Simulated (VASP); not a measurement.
# NaAl15N15 (a cell with a defect) in VASP: notebook, part 2 of 2

VASP 6.6.1. The steps go on from the part before.

### Step 4. Relaxation of the atoms, PBE

Contents of INCAR:

```
PREC     = Accurate       # precision mode
ENCUT    = 520            # plane-wave cutoff, eV
EDIFF    = 1E-6           # SCF threshold, eV
ISMEAR   = 0              # smearing method
SIGMA    = 0.01           # smearing width, eV
LREAL    = Auto         
LASPH    = True           # aspherical terms in the spheres
NELM     = 60             # most SCF steps
ALGO     = Normal         # electronic algorithm
ISIF     = 2              # what is computed and relaxed
LWAVE    = False          # write WAVECAR
LCHARG   = False          # write CHGCAR
GGA      = PE             # functional
IBRION   = 2              # ionic algorithm
NSW      = 100            # ionic steps
EDIFFG   = -0.03          # ionic threshold
NELECT   = 126.0
```

Contents of KPOINTS:

```
Automatic mesh
0
Gamma
  1 1 1
  0.25 0.25 0.25
```

Contents of POSCAR:

```
NaAl15N15
1.0
    6.2595139100      0.0000000600      0.0000000000
   -3.1297570100      5.4208980300      0.0000000000
    0.0000000000      0.0000000000     10.0348065900
Al Na N
15 1 15
Direct
    0.3333333300      0.1666666700      0.2496176900
    0.3333333300      0.1666666700      0.7496176900
    0.1666666700      0.3333333300      0.9996176900
    0.3333333300      0.6666666700      0.2496176900
    0.1666666700      0.8333333300      0.4996176900
    0.3333333300      0.6666666700      0.7496176900
    0.1666666700      0.8333333300      0.9996176900
    0.8333333300      0.1666666700      0.2496176900
    0.6666666700      0.3333333300      0.4996176900
    0.8333333300      0.1666666700      0.7496176900
    0.6666666700      0.3333333300      0.9996176900
    0.8333333300      0.6666666700      0.2496176900
    0.6666666700      0.8333333300      0.4996176900
    0.8333333300      0.6666666700      0.7496176900
    0.6666666700      0.8333333300      0.9996176900
    0.1666666700      0.3333333300      0.4996176900
    0.1666666700      0.3333333300      0.1903823100
    0.3333333300      0.1666666700      0.9403823100
    0.1666666700      0.3333333300      0.6903823100
    0.3333333300      0.6666666700      0.4403823100
    0.1666666700      0.8333333300      0.1903823100
    0.3333333300      0.6666666700      0.9403823100
    0.1666666700      0.8333333300      0.6903823100
    0.8333333300      0.1666666700      0.4403823100
    0.6666666700      0.3333333300      0.1903823100
    0.8333333300      0.1666666700      0.9403823100
    0.6666666700      0.3333333300      0.6903823100
    0.8333333300      0.6666666700      0.4403823100
    0.6666666700      0.8333333300      0.1903823100
    0.8333333300      0.6666666700      0.9403823100
    0.6666666700      0.8333333300      0.6903823100
```

Potentials or basis: VASP PAW PBE potentials, release 64 (Al, Na_pv, N).

Started as:

```bash
$ cat potpaw_PBE.64/Al/POTCAR potpaw_PBE.64/Na_pv/POTCAR potpaw_PBE.64/N/POTCAR > POTCAR
$ mpirun -np 1 vasp_std > vasp.out
```

OUTCAR:

```text
PREC = Accurate
   ENCUT = 520
   EDIFF = 1E-6
   ISMEAR = 0
   LREAL = Auto
   LASPH = True
   NELM = 60
   ISIF = 2
   GGA = PE
   IBRION = 2
   NSW = 100
   EDIFFG = -0.03
   NELECT = 126.0

 ion  position               nearest neighbor table
   1  0.333  0.167  0.250-  17 1.90  25 1.90  21 1.90   3 3.09  11 3.09   9 3.09   7 3.09   5 3.09
                            12 3.13  12 3.13   8 3.13   8 3.13   4 3.13   4 3.13
   2  0.333  0.167  0.750-  19 1.90  27 1.90  23 1.90  18 1.91   3 3.09   9 3.09  11 3.09   5 3.09
                             7 3.09  14 3.13  14 3.13  10 3.13  10 3.13   6 3.13   6 3.13
   3  0.167  0.333  1.000-  18 1.90  26 1.90  22 1.90  17 1.91   1 3.09   2 3.09   8 3.09  10 3.09
                             4 3.09   6 3.09  15 3.13  15 3.13  11 3.13  11 3.13   7 3.13   7 3.13
   4  0.333  0.667  0.250-  21 1.90  29 1.90  17 1.90  20 1.91   5 3.09   7 3.09  13 3.09  15 3.09
                             3 3.09   8 3.13   8 3.13  12 3.13  12 3.13   1 3.13   1 3.13
   5  0.167  0.833  0.500-  20 1.90  28 1.90  23 1.91   6 3.09   4 3.09  14 3.09  12 3.09   2 3.09
                             1 3.09   9 3.13   9 3.13  13 3.13  13 3.13
   6  0.333  0.667  0.750-  23 1.90  31 1.90  19 1.90  22 1.91   5 3.09   7 3.09  13 3.09  15 3.09
                             3 3.09  10 3.13  10 3.13  14 3.13  14 3.13   2 3.13   2 3.13
   7  0.167  0.833  1.000-  22 1.90  30 1.90  18 1.90  21 1.91   4 3.09   6 3.09  12 3.09  14 3.09
                             1 3.09   2 3.09  11 3.13  11 3.13  15 3.13  15 3.13   3 3.13   3 3.13
   8  0.833  0.167  0.250-  25 1.90  17 1.90  29 1.90  24 1.91   9 3.09  11 3.09   3 3.09  13 3.09
                            15 3.09   4 3.13   4 3.13   1 3.13   1 3.13  12 3.13  12 3.13
   9  0.667  0.333  0.500-  24 1.90  28 1.90  27 1.91  10 3.09   8 3.09   2 3.09   1 3.09  14 3.09
                            12 3.09   5 3.13   5 3.13  13 3.13  13 3.13
  10  0.833  0.167  0.750-  27 1.90  19 1.90  31 1.90  26 1.91   9 3.09  11 3.09   3 3.09  13 3.09
                            15 3.09   6 3.13   6 3.13   2 3.13   2 3.13  14 3.13  14 3.13
  11  0.667  0.333  1.000-  26 1.90  18 1.90  30 1.90  25 1.91   8 3.09  10 3.09   1 3.09   2 3.09
                            12 3.09  14 3.09   7 3.13   7 3.13   3 3.13   3 3.13  15 3.13  15 3.13
  12  0.833  0.667  0.250-  29 1.90  21 1.90  25 1.90  28 1.91  13 3.09  15 3.09   5 3.09   7 3.09
                             9 3.09  11 3.09   1 3.13   1 3.13   4 3.13   4 3.13   8 3.13   8 3.13
  13  0.667  0.833  0.500-  28 1.90  20 1.90  24 1.90  31 1.91  12 3.09  14 3.09   4 3.09   6 3.09
                             8 3.09  10 3.09   5 3.13   5 3.13   9 3.13   9 3.13
  14  0.833  0.667  0.750-  31 1.90  23 1.90  27 1.90  30 1.91  13 3.09  15 3.09   5 3.09   7 3.09
                             9 3.09  11 3.09   2 3.13   2 3.13   6 3.13   6 3.13  10 3.13  10 3.13
  15  0.667  0.833  1.000-  30 1.90  22 1.90  26 1.90  29 1.91  12 3.09  14 3.09   4 3.09   6 3.09
                             8 3.09  10 3.09   3 3.13   3 3.13   7 3.13   7 3.13  11 3.13  11 3.13
  16  0.167  0.333  0.500-  24 1.90  20 1.90  19 1.91
  17  0.167  0.333  0.190-   1 1.90   8 1.90   4 1.90   3 1.91
  18  0.333  0.167  0.940-   3 1.90  11 1.90   7 1.90   2 1.91
  19  0.167  0.333  0.690-   2 1.90  10 1.90   6 1.90  16 1.91
  20  0.333  0.667  0.440-   5 1.90  13 1.90  16 1.90   4 1.91
  21  0.167  0.833  0.190-   4 1.90  12 1.90   1 1.90   7 1.91
  22  0.333  0.667  0.940-   7 1.90  15 1.90   3 1.90   6 1.91
  23  0.167  0.833  0.690-   6 1.90  14 1.90   2 1.90   5 1.91
  24  0.833  0.167  0.440-   9 1.90  16 1.90  13 1.90   8 1.91
  25  0.667  0.333  0.190-   8 1.90   1 1.90  12 1.90  11 1.91
  26  0.833  0.167  0.940-  11 1.90   3 1.90  15 1.90  10 1.91
  27  0.667  0.333  0.690-  10 1.90   2 1.90  14 1.90   9 1.91
  28  0.833  0.667  0.440-  13 1.90   5 1.90   9 1.90  12 1.91
  29  0.667  0.833  0.190-  12 1.90   4 1.90   8 1.90  15 1.91
  30  0.833  0.667  0.940-  15 1.90   7 1.90  11 1.90  14 1.91
  31  0.667  0.833  0.690-  14 1.90   6 1.90  10 1.90  13 1.91

  LATTYP: Found a hexagonal cell.
 ALAT       =     6.2595139100
 C/A-ratio  =     1.6031287308

  Lattice vectors:

 A1 = (   6.2595139100,   0.0000000600,   0.0000000000)
 A2 = (  -3.1297570100,   5.4208980300,   0.0000000000)
 A3 = (   0.0000000000,   0.0000000000,  10.0348065900)

Analysis of symmetry for initial positions (statically):
[... 174 lines left out ...]
   NELECT =     126.0000    total number of electrons
   NUPDOWN=      -1.0000    fix difference up-down
   EMIN   =  10.00;   EMAX   =-10.00  energy-range for DOS
   EFERMI =   0.00;   METHOD = LEGACY
   ISMEAR =     0;   SIGMA  =   0.01  broadening in eV -4-tet -1-fermi 0-gaus
   EFERMI_NEDOS =   21; number of points for ismear=-14 and -15
   IALGO  =     38    algorithm
   IMIX   =      4    mixing-type and parameters
     AMIX     =   0.40;   BMIX     =  1.00
     AMIX_MAG =   1.60;   BMIX_MAG =  1.00
  volume/ion in A,a.u.               =      10.98        74.12
  Fermi-wavevector in a.u.,A,eV,Ry     =   1.175325  2.221043 18.794944  1.381389
  Thomas-Fermi vector in A             =   2.311708
   LORBIT       =      0    0 simple, 1 ext, 2 COOP (PROOUT), +10 PAW based schemes
   GGA     = PE    functional components
   LHFCALC =     F    Hartree Fock is set to
   AEXX    =    0.0000 exact exchange contribution
   IVDW    =     0    specifies the selected vdW correction
   LEPSILON=     F    determine dielectric tensor
   LRPA    =     F    only Hartree local field effects (RPA)
 conjugate gradient relaxation of ions
 non-spin polarized calculation
 Gauss-broadening in eV      SIGMA  =   0.01
  energy-cutoff  :      520.00
  volume of cell :      340.50
 maximum number of plane-waves:      9148
 NGX is ok and might be reduce to    48
   NGX = 23   NGY = 23   NGZ = 37

--------------------------------------- Ionic step        1  -------------------------------------------

 number of electron     125.9999986 magnetization

 Free energy of the ion-electron system (eV)
  ---------------------------------------------------
  ext. energy  EPLUGINS =         0.00000000
  ---------------------------------------------------
  free energy    TOTEN  =      -225.94729502 eV

  energy without entropy =     -225.94676196  energy(sigma->0) =     -225.94702849

------------------------ aborting loop because EDIFF is reached ----------------------------------------

  FORCE on cell =-STRESS in cart. coord.  units (eV):
  Direction    XX          YY          ZZ          XY          YZ          ZX
  --------------------------------------------------------------------------------------
  -------------------------------------------------------------------------------------
  Total       -8.8733148     -4.2479782     -0.6984660      4.0056588     -1.1262197      1.9506698
  in kB      -41.7518395    -19.9881225     -3.2865101     18.8479310     -5.2992311      9.1785377
  external PRESSURE =     -21.6754907 kB  Pullay stress =       0.0000000 kB
[... 176 lines left out ...]
  FREE ENERGIE OF THE ION-ELECTRON SYSTEM (eV)
  ---------------------------------------------------
  free  energy   TOTEN  =      -228.3471588477 eV

  energy  without entropy=     -228.3471588477  energy(sigma->0) =     -228.34715885

[... ionic steps 4 to 25 ...]

--------------------------------------- Ionic step       26  -------------------------------------------

 number of electron     125.9999994 magnetization

------------------------ aborting loop because EDIFF is reached ----------------------------------------
[... 125 lines left out ...]
--------------------------------------- Ionic step       28  -------------------------------------------

 number of electron     125.9999995 magnetization

 Free energy of the ion-electron system (eV)
  ---------------------------------------------------
  ext. energy  EPLUGINS =         0.00000000
  ---------------------------------------------------
  free energy    TOTEN  =      -229.65945859 eV

  energy without entropy =     -229.65945859  energy(sigma->0) =     -229.65945859

 E-fermi :   6.1205     XC(G=0): -10.5851

 val. band max:        6.0611111440   @ k =  -0.2500   0.5000   0.2500
 cond. band min:       8.0452239158   @ k =  -0.2500   0.5000   0.2500
 fundamental gap:      1.9841127718
 Fermi energy:         6.1205290395

 k-point     1 :       0.2500    0.2500    0.2500
  band No.  band energies     occupation
      1     -16.0079      2.00000
      2     -15.9434      2.00000
      3     -15.9044      2.00000
      4      -9.0446      2.00000
      5      -8.7263      2.00000
      6      -8.4584      2.00000
[... 223 lines left out ...]
     74      12.3004      0.00000
     75      12.4518      0.00000
 [bands above 75 left out]

------------------------ aborting loop because EDIFF is reached ----------------------------------------

  FORCE on cell =-STRESS in cart. coord.  units (eV):
  Direction    XX          YY          ZZ          XY          YZ          ZX
  --------------------------------------------------------------------------------------
  -------------------------------------------------------------------------------------
  Total       -2.8687658      0.3678135      4.7673235      2.8029598     -0.6010896      1.0411176
  in kB      -13.4984785      1.7306826     22.4318117     13.1888398     -2.8283224      4.8987977
  external PRESSURE =       3.5546719 kB  Pullay stress =       0.0000000 kB
[... 46 lines left out ...]
  FREE ENERGIE OF THE ION-ELECTRON SYSTEM (eV)
  ---------------------------------------------------
  free  energy   TOTEN  =      -229.6594585931 eV

  energy  without entropy=     -229.6594585931  energy(sigma->0) =     -229.65945859

 reached required accuracy - stopping structural energy minimisation
```

Wall time 47 min (1 thread of Intel Xeon Platinum 8259CL at 2.50GHz (Skylake/Cascade Lake), shared host); peak memory 0.5 GiB.

Results:

```yaml
Free_energy: -229.6595 eV
Energy_gained_by_relaxing: 119.7 meV/atom
Ionic_steps: 28
Largest_force_after_relaxing: 0.016 eV/Å
```

Forces in eV/Å, atoms in the order of the input:
```
Al   0.005 -0.003  0.010
Al   0.007 -0.004 -0.013
Al  -0.001  0.000 -0.011
Al  -0.005  0.004 -0.001
Al   0.012 -0.009 -0.004
Al   0.005  0.008  0.002
Al  -0.002 -0.004 -0.007
Al  -0.006  0.002 -0.001
Al   0.014 -0.006 -0.004
Al  -0.005 -0.008  0.002
Al   0.003  0.004 -0.007
Al   0.005 -0.003  0.002
Al   0.004 -0.003 -0.002
Al  -0.005  0.003 -0.011
Al   0.001  0.000 -0.001
Na  -0.009  0.005  0.011
N   -0.003  0.002  0.005
N   -0.002  0.001  0.016
N   -0.005  0.003  0.006
N   -0.005 -0.009  0.001
N   -0.001  0.003 -0.002
N   -0.005  0.006 -0.001
N    0.008  0.003  0.005
N    0.006  0.009  0.001
N   -0.003 -0.001 -0.002
N   -0.007  0.001 -0.001
N    0.002 -0.008  0.005
N   -0.003  0.002  0.007
N    0.003 -0.002  0.001
N    0.000  0.000 -0.011
N   -0.006  0.004  0.004
```

The path:
```tsv
step	energy change (eV)	largest force (eV/Å)	pressure (GPa)
1	0.0000	4.7320	-2.17
2	-2.3793	2.2208	-0.60
3	-2.3999	2.1647	-0.29
4	-3.0171	1.3037	0.29
5	-3.0259	1.4736	0.38
6	-3.3405	1.2038	0.92
7	-3.3493	0.8758	0.81
8	-3.5133	0.6808	0.80
9	-3.5135	0.7037	0.80
10	-3.6226	0.5277	0.68
11	-3.6253	0.5915	0.67
12	-3.6691	0.3392	0.44
13	-3.6706	0.2573	0.48
14	-3.6905	0.2132	0.45
15	-3.6911	0.2704	0.45
16	-3.6990	0.2637	0.39
17	-3.7000	0.1566	0.40
18	-3.7041	0.0959	0.41
19	-3.7041	0.0957	0.41
20	-3.7067	0.0670	0.40
21	-3.7072	0.0846	0.39
22	-3.7091	0.0760	0.38
23	-3.7098	0.0859	0.37
24	-3.7110	0.0524	0.35
25	-3.7111	0.0625	0.34
26	-3.7118	0.0308	0.35
27	-3.7118	0.0459	0.35
28	-3.7122	0.0158	0.36
```

Final structure:
```
Al Na N
1.0
     6.25951    0.00000    0.00000
    -3.12976    5.42090    0.00000
     0.00000    0.00000   10.03481
Al Na N
15 1 15
Cartesian
  1.5334 0.9217 1.8431
  1.5392 0.9183 7.6205
  -0.0791 1.8527 9.9706
  -0.0229 3.6570 2.5149
  -1.5088 4.1895 5.1671
  0.0253 3.5873 7.5554
  -1.5852 4.4558 10.0138
  4.6459 0.9018 2.5149
  3.4418 1.9224 5.1671
  4.7303 0.8949 7.5554
  3.1730 1.8554 10.0138
  3.0908 3.6364 2.5189
  1.5038 4.5527 5.0508
  3.0806 3.6423 7.5546
  1.5422 4.5305 0.0271
  0.3360 1.6130 4.8434
  -0.0571 1.8399 1.9048
  1.5607 0.9059 9.5991
  0.0163 1.7975 7.1037
  -0.0118 3.7647 4.3553
  -1.6092 4.5045 1.8945
  -0.0104 3.6482 9.4511
  -1.5728 4.5343 6.9736
  4.5582 0.8383 4.3553
  3.1188 1.8519 1.8945
  4.6598 0.8953 9.4511
  3.1111 1.8054 6.9736
  3.1042 3.6287 4.4502
  1.5499 4.5261 1.9026
  3.0995 3.6314 9.4261
  1.5478 4.5273 6.9418
```

Caveat: the k points lie up to 1.16 Å⁻¹ apart; the cell carries a net charge on a neutralising background, which shifts energy and pressure; the cell is charged against a uniform background, so pressure and absolute levels hang on convention.
